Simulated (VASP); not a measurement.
# NbSi2: a set of VASP runs, part 4 of 4

Aim: see what NbSi2 gives as the level of theory, the job and the settings change. The start is a cell from a database of measured crystal structures.

VASP 6.6.1, plane waves and PAW; the level of theory is named at each step.

So far, pressure (GPa): step 2 (reference run, PBE) -0.252; step 4 (volume scan with r2SCAN) 10.1; step 5 (volume scan with r2SCAN (run 2)) 5.51; step 6 (volume scan with r2SCAN (run 3)) 1.37; step 7 (volume scan with r2SCAN (run 4)) -2.33.

**8. Volume scan with r2SCAN (run 5)**

Level of this step: r2SCAN; plane waves and PAW (Nb_sv, Si) (VASP).

Input file INCAR:

```
SYSTEM = NbSi2
PREC = Accurate
ENCUT = 400
EDIFF = 1E-06
NELM = 100
ISMEAR = 0
SIGMA = 0.05
LREAL = .FALSE.
ALGO = Normal
METAGGA = R2SCAN
LASPH = .TRUE.
NBANDS = 40
LORBIT = 11
LWAVE = .FALSE.
LCHARG = .FALSE.
KPAR = 4
ISIF = 2
```

Input file POSCAR:

```
NbSi2
1.0
    4.8509148374      0.0000000000      0.0000000000
   -2.4254574187      4.2010154807      0.0000000000
    0.0000000000      0.0000000000      6.6356569014
Nb Si
3 6
Direct
    0.0000000000      0.5000000000      0.1666666667
    0.5000000000      0.5000000000      0.8333333333
    0.5000000000      0.0000000000      0.5000000000
    0.3198000000      0.1599000000      0.1666666667
    0.1599000000      0.8401000000      0.8333333333
    0.8401000000      0.6802000000      0.5000000000
    0.6802000000      0.8401000000      0.1666666667
    0.8401000000      0.1599000000      0.8333333333
    0.1599000000      0.3198000000      0.5000000000
```

Input file KPOINTS:

```
Automatic mesh
0
Gamma
5 5 3
0 0 0
```

Potentials, in the order of the species: Nb_sv and Si (PBE family, release 64).

Run with:

```
$ mpirun -np 4 vasp_std
```

Log:

```text
[... set-up lines as in an earlier step ...]
 entering main loop
       N       E                     dE             d eps       ncg     rms          rms(c)
DAV:   1     0.396056911646E+03    0.39606E+03   -0.28355E+04   800   0.128E+03
DAV:   2    -0.108680074428E+03   -0.50474E+03   -0.48477E+03  1016   0.461E+02
DAV:   3    -0.151018347219E+03   -0.42338E+02   -0.41511E+02  1448   0.954E+01
DAV:   4    -0.154180933149E+03   -0.31626E+01   -0.31398E+01  1264   0.226E+01
[...]
DAV:  13    -0.131850030158E+03   -0.10455E-04   -0.24186E-05  1000   0.324E-02    0.167E-02
DAV:  14    -0.131850032691E+03   -0.25325E-05   -0.56082E-06   960   0.147E-02    0.203E-03
DAV:  15    -0.131850032242E+03    0.44926E-06   -0.65864E-07   640   0.566E-03
   1 F= -.13185003E+03 E0= -.13184883E+03  d E =-.239639E-02
```

Run time: 97 s. Hardware: 4 MPI ranks of AMD EPYC 7R43, shared host; peak memory 0.78 GiB.

Parts of OUTCAR (step 8):

```text
  Total       -4.3477160     -4.3477160     -5.6279972     -0.0000000      0.0000000      0.0000000
  in kB      -51.5121759    -51.5121759    -66.6810764     -0.0000000      0.0000000      0.0000000
  external PRESSURE =     -56.5684761 kB  Pullay stress =       0.0000000 kB

 POSITION                                       TOTAL-FORCE (eV/Angst)
 -----------------------------------------------------------------------------------
     -1.21273      2.10051      1.10594         0.000000     -0.000000     -0.000000
      1.21273      2.10051      5.52971         0.000000     -0.000000      0.000000
      2.42546      0.00000      3.31783         0.000000     -0.000000     -0.000000
      1.16349      0.67174      1.10594        -0.169190     -0.097682     -0.000000
     -1.26197      3.52927      5.52971        -0.169190      0.097682     -0.000000
      2.42546      2.85753      3.31783         0.000000      0.195364      0.000000
      1.26197      3.52927      1.10594         0.169190      0.097682     -0.000000
      3.68742      0.67174      5.52971         0.169190     -0.097682      0.000000
      0.00000      1.34348      3.31783         0.000000     -0.195364     -0.000000
 -----------------------------------------------------------------------------------
    total drift:                               -0.000000      0.000000      0.000001

  FREE ENERGIE OF THE ION-ELECTRON SYSTEM (eV)
  ---------------------------------------------------
  free  energy   TOTEN  =      -131.8500322415 eV

  energy  without entropy=     -131.8476358508  energy(sigma->0) =     -131.84883405

[... 1 part as in an earlier step ...]

[... 2 further parts left out ...]
[key lines of the parts left out:]
E-fermi :  11.0518
```

The pressure falls from -2.33 to -5.66 GPa.

The run ends at a pressure of -5.66 GPa, with forces up to 0.20 eV/Å.

**9. Volume scan with r2SCAN (run 6)**

INCAR is that of step 8.

POSCAR, as its differences from that of step 8:

```diff
@@ -2,5 +2,5 @@
 1.0
-    4.8509148374      0.0000000000      0.0000000000
-   -2.4254574187      4.2010154807      0.0000000000
-    0.0000000000      0.0000000000      6.6356569014
+    4.8824151670      0.0000000000      0.0000000000
+   -2.4412075835      4.2282955664      0.0000000000
+    0.0000000000      0.0000000000      6.6787467900
 Nb Si
```

KPOINTS is that of step 8.

Run with:

```
$ mpirun -np 4 vasp_std
```

Log:

```text
[... set-up lines as in an earlier step ...]
 entering main loop
       N       E                     dE             d eps       ncg     rms          rms(c)
DAV:   1     0.371311093490E+03    0.37131E+03   -0.28499E+04   824   0.128E+03
DAV:   2    -0.111406928448E+03   -0.48272E+03   -0.46613E+03  1048   0.449E+02
DAV:   3    -0.150998512890E+03   -0.39592E+02   -0.38917E+02  1456   0.923E+01
DAV:   4    -0.154171438593E+03   -0.31729E+01   -0.31559E+01  1248   0.228E+01
[...]
DAV:  13    -0.131734850029E+03   -0.14016E-04   -0.38447E-05  1200   0.375E-02    0.214E-02
DAV:  14    -0.131734848945E+03    0.10838E-05   -0.18198E-05  1144   0.228E-02    0.352E-03
DAV:  15    -0.131734848906E+03    0.39185E-07   -0.69058E-07   640   0.507E-03
   1 F= -.13173485E+03 E0= -.13173365E+03  d E =-.239966E-02
```

It took 97 s on 4 MPI ranks; peak memory 0.73 GiB.

From OUTCAR (step 9):

```text
  Total       -6.8118615     -6.8118615     -8.6695165     -0.0000000      0.0000000      0.0000000
  in kB      -79.1555499    -79.1555499   -100.7419692     -0.0000000      0.0000000      0.0000000
  external PRESSURE =     -86.3510230 kB  Pullay stress =       0.0000000 kB

 POSITION                                       TOTAL-FORCE (eV/Angst)
 -----------------------------------------------------------------------------------
     -1.22060      2.11415      1.11312        -0.000000      0.000000      0.000000
      1.22060      2.11415      5.56562        -0.000000      0.000000      0.000000
      2.44121      0.00000      3.33937         0.000000      0.000000      0.000000
      1.17105      0.67610      1.11312        -0.163196     -0.094221      0.000000
     -1.27016      3.55219      5.56562        -0.163196      0.094221     -0.000000
      2.44121      2.87609      3.33937         0.000000      0.188443      0.000000
      1.27016      3.55219      1.11312         0.163196      0.094221     -0.000000
      3.71137      0.67610      5.56562         0.163196     -0.094221     -0.000000
      0.00000      1.35221      3.33937         0.000000     -0.188443      0.000000
 -----------------------------------------------------------------------------------
    total drift:                               -0.000000      0.000000      0.000001

  FREE ENERGIE OF THE ION-ELECTRON SYSTEM (eV)
  ---------------------------------------------------
  free  energy   TOTEN  =      -131.7348489057 eV

  energy  without entropy=     -131.7324492448  energy(sigma->0) =     -131.73364908

[... 1 part as in an earlier step ...]

[... 2 further parts left out ...]
[key lines of the parts left out:]
E-fermi :  10.7976
```

The pressure falls from -5.66 to -8.64 GPa.

The run ends at a pressure of -8.64 GPa, with forces up to 0.19 eV/Å.

**10. Volume scan with r2SCAN (run 7)**

A prediction first. A parabola through the 6 pressures of evenly scaled cells so far, P = -2.34 -176.1 t +403 t² GPa with t = ln(V/V₁) and V₁ the volume at scale 1, gives -11.23 GPa at t = +0.0583.

INCAR is that of step 9.

POSCAR, as its differences from that of step 9:

```diff
@@ -2,5 +2,5 @@
 1.0
-    4.8824151670      0.0000000000      0.0000000000
-   -2.4412075835      4.2282955664      0.0000000000
-    0.0000000000      0.0000000000      6.6787467900
+    4.9135141913      0.0000000000      0.0000000000
+   -2.4567570956      4.2552281114      0.0000000000
+    0.0000000000      0.0000000000      6.7212877254
 Nb Si
```

KPOINTS is that of step 9.

Run with:

```
$ mpirun -np 4 vasp_std
```

Log:

```text
[... set-up lines as in an earlier step ...]
 entering main loop
       N       E                     dE             d eps       ncg     rms          rms(c)
DAV:   1     0.375352823685E+03    0.37535E+03   -0.28340E+04   808   0.127E+03
DAV:   2    -0.109449015156E+03   -0.48480E+03   -0.46867E+03  1016   0.448E+02
DAV:   3    -0.150607597147E+03   -0.41159E+02   -0.40370E+02  1440   0.933E+01
DAV:   4    -0.154061485811E+03   -0.34539E+01   -0.34244E+01  1264   0.240E+01
[...]
DAV:  13    -0.131572654491E+03   -0.39928E-05   -0.22425E-05  1048   0.294E-02    0.165E-02
DAV:  14    -0.131572655076E+03   -0.58459E-06   -0.10221E-05  1008   0.168E-02    0.298E-03
DAV:  15    -0.131572655345E+03   -0.26891E-06   -0.52432E-07   640   0.527E-03
   1 F= -.13157266E+03 E0= -.13157145E+03  d E =-.240484E-02
```

Wall time 1.7 min (4 MPI ranks); peak memory 0.78 GiB.

OUTCAR, selected parts (step 10):

```text
  Total       -9.1213113     -9.1213112    -11.5307496     -0.0000000      0.0000000      0.0000000
  in kB     -103.9920908   -103.9920907   -131.4621032     -0.0000000      0.0000000      0.0000000
  external PRESSURE =    -113.1487616 kB  Pullay stress =       0.0000000 kB

 POSITION                                       TOTAL-FORCE (eV/Angst)
 -----------------------------------------------------------------------------------
     -1.22838      2.12761      1.12021        -0.000000     -0.000000     -0.000000
      1.22838      2.12761      5.60107        -0.000000      0.000000      0.000000
      2.45676      0.00000      3.36064        -0.000000      0.000000     -0.000000
      1.17851      0.68041      1.12021        -0.156882     -0.090576     -0.000000
     -1.27825      3.57482      5.60107        -0.156882      0.090576     -0.000000
      2.45676      2.89441      3.36064         0.000000      0.181152      0.000000
      1.27825      3.57482      1.12021         0.156882      0.090576      0.000000
      3.73501      0.68041      5.60107         0.156882     -0.090576      0.000000
      0.00000      1.36082      3.36064        -0.000000     -0.181152     -0.000000
 -----------------------------------------------------------------------------------
    total drift:                                0.000000     -0.000000     -0.000001

  FREE ENERGIE OF THE ION-ELECTRON SYSTEM (eV)
  ---------------------------------------------------
  free  energy   TOTEN  =      -131.5726553450 eV

  energy  without entropy=     -131.5702505002  energy(sigma->0) =     -131.57145292

[... 1 part as in an earlier step ...]

[... 2 further parts left out ...]
[key lines of the parts left out:]
E-fermi :  10.5515
```

The pressure falls from -8.64 to -11.31 GPa. The parabola predicted -11.23 GPa, +0.08 GPa off.

**11. Comparing the runs**

Times are for 4 MPI ranks of AMD EPYC 7R43, shared host. Results by setting:

```csv
no.,volume scale,energy above the lowest point (meV/atom),pressure (GPa),time,memory (GiB)
1,0.94,21.42,10.11,99 s,0.71
2,0.96,6.69,5.510,89 s,0.74
3,0.98,0,1.373,96 s,0.8
4,1,0.5,-2.333,98 s,0.75
5,1.02,7.48,-5.657,97 s,0.78
6,1.04,20.28,-8.635,97 s,0.73
7,1.06,38.3,-11.31,1.7 min,0.78
```

**12. Fit for r2SCAN**

This step: Birch-Murnaghan fit, r2SCAN; plane waves and PAW (VASP 6.6.1).

Derived from the runs above.

Numbers from this step:

| Quantity | Value |
| --- | --- |
| pressure derivative of the bulk modulus | 4.303 |
| r.m.s. error of the fit | 2.62e-6 eV/atom |
| minimum inside the sampled range | yes |
| bulk modulus | 184.9 GPa |
| equilibrium volume of the fit | 14.56 Å³/atom |

Table of energy above the fitted minimum by volume:

```csv
volume (Å³/atom),energy above the fitted minimum (eV/atom)
13.847,0.0220
14.141,0.00731
14.436,6.3e-4
14.731,0.00113
15.025,0.00811
15.320,0.0209
15.614,0.0389
```

**13. Self-consistent run (TPSS + D4, cell strained), changed input**

This step: TPSS with D4, spin-polarised from a ferrimagnetic start; plane waves and PAW (Nb_pv, Si) (VASP 6.6.1).

A single point gives energy, forces and stress at these settings. TPSS is an older meta-GGA. A dispersion term adds the long-range attraction that semilocal functionals lack. D4 lets the coefficients depend on atomic charges too. Some settings are moved from the usual, to see what they do.

Input file INCAR:

```
SYSTEM = NbSi2
PREC = Accurate
ENCUT = 400
EDIFF = 1E-06
NELM = 100
ISMEAR = -1
SIGMA = 0.02
LREAL = On
ALGO = Normal
METAGGA = TPSS
IVDW = 13
LASPH = .TRUE.
NBANDS = 42
ISPIN = 2
MAGMOM = 0.5 -0.5 0.5 0 0 0 0 0 0
LMAXMIX = 4
LORBIT = 11
LWAVE = .FALSE.
LCHARG = .FALSE.
KPAR = 4
ISIF = 2
KSPACING = 0.25
```

POSCAR, as its differences from that of step 10:

```diff
@@ -2,5 +2,5 @@
 1.0
-    4.9135141913      0.0000000000      0.0000000000
-   -2.4567570956      4.2552281114      0.0000000000
-    0.0000000000      0.0000000000      6.7212877254
+    4.8287910000     -0.0004010000     -0.0070270000
+   -2.4147430000      4.1348870000     -0.1092010000
+   -0.0096120000     -0.1780360000      6.6450600000
 Nb Si
```

Potentials, in the order of the species: Nb_pv and Si (PBE family, release 64).

Run with:

```
$ mpirun -np 4 vasp_std
```

Log:

```text
[banner, memory and clock lines left out]
running    4 mpi-ranks, on    1 nodes
 distrk:  each k-point on    1 cores,    4 groups
 distr:  one band on    1 cores,    1 groups

 POSCAR found type information on POSCAR NbSi
 POSCAR found :  2 types and       9 ions
 [... a notice as in an earlier step ...]

 LDA part: xc-table for (None), standard interpolation
 INCAR ok, starting setup
 POSCAR ok, starting setup
 FFT: planning ... GRIDC
 FFT: planning ... GRID_SOFT
 FFT: planning ... GRID
 WAVECAR not read
 entering main loop
       N       E                     dE             d eps       ncg     rms          rms(c)
DAV:   1     0.758716093081E+03    0.75872E+03   -0.32820E+04 16696   0.191E+03
DAV:   2     0.653316877199E+02   -0.69338E+03   -0.66699E+03 16984   0.647E+02
DAV:   3    -0.258927702396E+01   -0.67921E+02   -0.64630E+02 23806   0.199E+02
DAV:   4    -0.775907005162E+01   -0.51698E+01   -0.50017E+01 26488   0.576E+01
DAV:   5    -0.802581165953E+01   -0.26674E+00   -0.26330E+00 28080   0.125E+01    0.117E+01
DAV:   6    -0.120909069957E+03   -0.11288E+03   -0.23801E+02 19264   0.110E+02    0.123E+01
DAV:   7    -0.120624716468E+03    0.28435E+00   -0.33981E+00 27384   0.148E+01    0.102E+01
DAV:   8    -0.119601980155E+03    0.10227E+01   -0.41124E+00 27464   0.128E+01    0.587E+00
DAV:   9    -0.119597308810E+03    0.46713E-02   -0.28232E-01 24488   0.298E+00    0.356E+00
DAV:  10    -0.119573858877E+03    0.23450E-01   -0.48490E-02 23424   0.126E+00    0.167E+00
DAV:  11    -0.119560218072E+03    0.13641E-01   -0.33056E-02 27800   0.121E+00    0.480E-01
DAV:  12    -0.119559453002E+03    0.76507E-03   -0.87174E-03 27168   0.573E-01    0.246E-01
DAV:  13    -0.119559482081E+03   -0.29079E-04   -0.21493E-03 27904   0.322E-01    0.127E-01
DAV:  14    -0.119559208843E+03    0.27324E-03   -0.71338E-04 26680   0.267E-01    0.509E-02
DAV:  15    -0.119559180020E+03    0.28822E-04   -0.27781E-04 27208   0.127E-01    0.336E-02
DAV:  16    -0.119559183629E+03   -0.36088E-05   -0.12604E-05 22872   0.216E-02    0.122E-02
DAV:  17    -0.119559184409E+03   -0.77970E-06   -0.97455E-07 12144   0.942E-03
   1 F= -.12480278E+03 E0= -.12480030E+03  d E =-.496303E-02  mag=     0.0000
```

Run time: 24 min. Hardware: 4 MPI ranks; peak memory 2.2 GiB.

From OUTCAR (step 13):

```text
   k-points           NKPTS =     99   k-points in BZ     NKDIM =     99   number of bands    NBANDS=     42

   ENCUT  =  400.0 eV  29.40 Ry    5.42 a.u.   7.87  7.81 10.84*2*pi/ulx,y,z

   NELECT =      57.0000    total number of electrons

 E-fermi :   8.9254

 spin component 1
 k-point     1 :       0.0000    0.0000    0.0000
  band No.  band energies     occupation
    ...
     25       6.8141      1.00000
     26       6.8279      1.00000
     27       6.9614      1.00000
     28       6.9792      1.00000
     29       7.5988      1.00000
     30       9.5950      0.00000
     31      11.8010      0.00000
     32      12.0234      0.00000
     33      12.1065      0.00000
     34      12.2866      0.00000
    ...

 k-point     2 :       0.1429   -0.0000    0.0000
  band No.  band energies     occupation
    ...
     25       6.7225      1.00000
     26       6.9640      1.00000
     27       7.1108      1.00000
     28       7.2765      1.00000
     29       7.5027      1.00000
     30       9.5439      0.00000
     31      11.1619      0.00000
     32      11.4550      0.00000
     33      11.6991      0.00000
     34      11.8548      0.00000
    ...

  DFT-D4 for vdW energy calculation

  Edisp (eV):   -5.24359

  Total     -11.43653    -4.25219    -5.20707     0.89805     9.52320     1.47002
  in kB    -138.21118   -51.38794   -62.92781    10.85295   115.08845    17.76525
  external pressure =      -84.18 kB  Pullay stress =        0.00 kB

 POSITION                                       TOTAL-FORCE (eV/Angst)
 -----------------------------------------------------------------------------------
     -1.20897      2.03777      1.05291         0.164235      0.264103      0.035412
      1.19901      1.91888      5.47944         0.206463     -0.240754     -0.030287
      2.40959     -0.08922      3.31902        -0.330348     -0.026096     -0.005693
      1.15653      0.63137      1.08780        -0.027129      0.119878      0.000319
     -1.26451      3.32529      5.44469        -0.012358     -0.110025     -0.005195
      2.40935      2.72320      3.24235        -0.159226      0.067397      0.106796
      1.25432      3.44377      1.01099         0.150536      0.150629      0.150708
      3.66254      0.51247      5.51419         0.164791     -0.142775     -0.133538
     -0.00492      1.23325      3.28648        -0.156964     -0.082358     -0.118522
 -----------------------------------------------------------------------------------
    total drift:                                0.004613     -0.000750     -0.000665

  FREE ENERGIE OF THE ION-ELECTRON SYSTEM (eV)
  ---------------------------------------------------
  free  energy   TOTEN  =      -124.8027784286 eV

  energy  without entropy=     -124.7978153987  energy(sigma->0) =     -124.80029691

 magnetization (x)
# of ion       s       p       d       tot
------------------------------------------
    1        0.000   0.000   0.000   0.000
    2       -0.000  -0.000  -0.000  -0.000
    3        0.000   0.000   0.000   0.000
    4       -0.000   0.000   0.000   0.000
    5       -0.000  -0.000   0.000  -0.000
    6       -0.000   0.000   0.000   0.000
    7       -0.000   0.000   0.000   0.000
    8       -0.000  -0.000   0.000  -0.000
    9       -0.000   0.000   0.000  -0.000
--------------------------------------------------
tot         -0.000  -0.000   0.000   0.000

[... 1 part as in an earlier step ...]

[... 15 further parts left out ...]
```

The run converged; its settings lie outside those of the reference runs, so its numbers are set aside.

Settings moved from the usual: KSPACING = 0.25 and LREAL = On.

**14. What came out**

```json
{
  "pressure (PBE, 7×7×4 mesh)": "-0.252 GPa (xx, yy, zz: -1.04, -1.04, 1.32)",
  "relaxed volume (LDA + U, 5×5×3 mesh, ferrimagnetic start)": "14.64 Å³/atom",
  "relaxed conventional cell a, b, c (LDA + U, 5×5×3 mesh, ferrimagnetic start)": "4.813, 4.813, 6.570 Å; angles 90.0, 90.0, 120.0°",
  "space group after relaxing, within 0.02 Å (LDA + U, 5×5×3 mesh, ferrimagnetic start)": "P6_222 (No. 180)",
  "bulk modulus from the fit (r2SCAN)": "185 GPa",
  "volume from the fit (r2SCAN)": "14.6 Å³/atom"
}
```

What this shows: Total energies from different functionals or data sets have different zeros and can't be compared. Relaxing cell and atoms (LDA + U, through ASE): The cell shrank by 0.6 % in volume. From the first step to the last the energy fell by 0.011 eV, and the largest move was 0.014 Å (Si6 and 5 other atoms alike). Across the runs of step 11 the energy above the lowest point runs from 0 meV/atom (0.98) to 38.3 meV/atom (1.06). Fit for r2SCAN: The energy above the fitted minimum runs from 6.3e-4 eV/atom (at 14.4 Å³/atom) to 0.0389 eV/atom (at 15.6 Å³/atom). Spin-orbit coupling is left out; it would split some degenerate bands. The k-sampling is coarse for a metal, so the Fermi level, moments, pressures and the shape of the cell carry errors. With an odd electron count and no spin the cell is a metal by construction. In such a metal, moments, volume and the states at the Fermi level hinge on the chosen U. No search among competing phases was made, and a listed structure need not be the one stable at ambient conditions. All values are for a static lattice at zero temperature.

[Lines on the potential files, build, host, timing and source positions are cut from VASP's logs without a mark.]

[Logs are printed without paths, hosts, clocks, repeated set-up lines and the standing remarks that a program may print on its own settings, such as how far it seeks lower states.]

[Hosts, paths, dates, database ids (printed as entryN), source tags and the programs' standing remarks are cut or masked in the printed files.]

[A measured line is paired with the nearest computed mode of its activity, which favours agreement.]

[In band tables of VASP the shares of atoms and orbitals are scaled to a sum of 1 inside the atoms' spheres.]
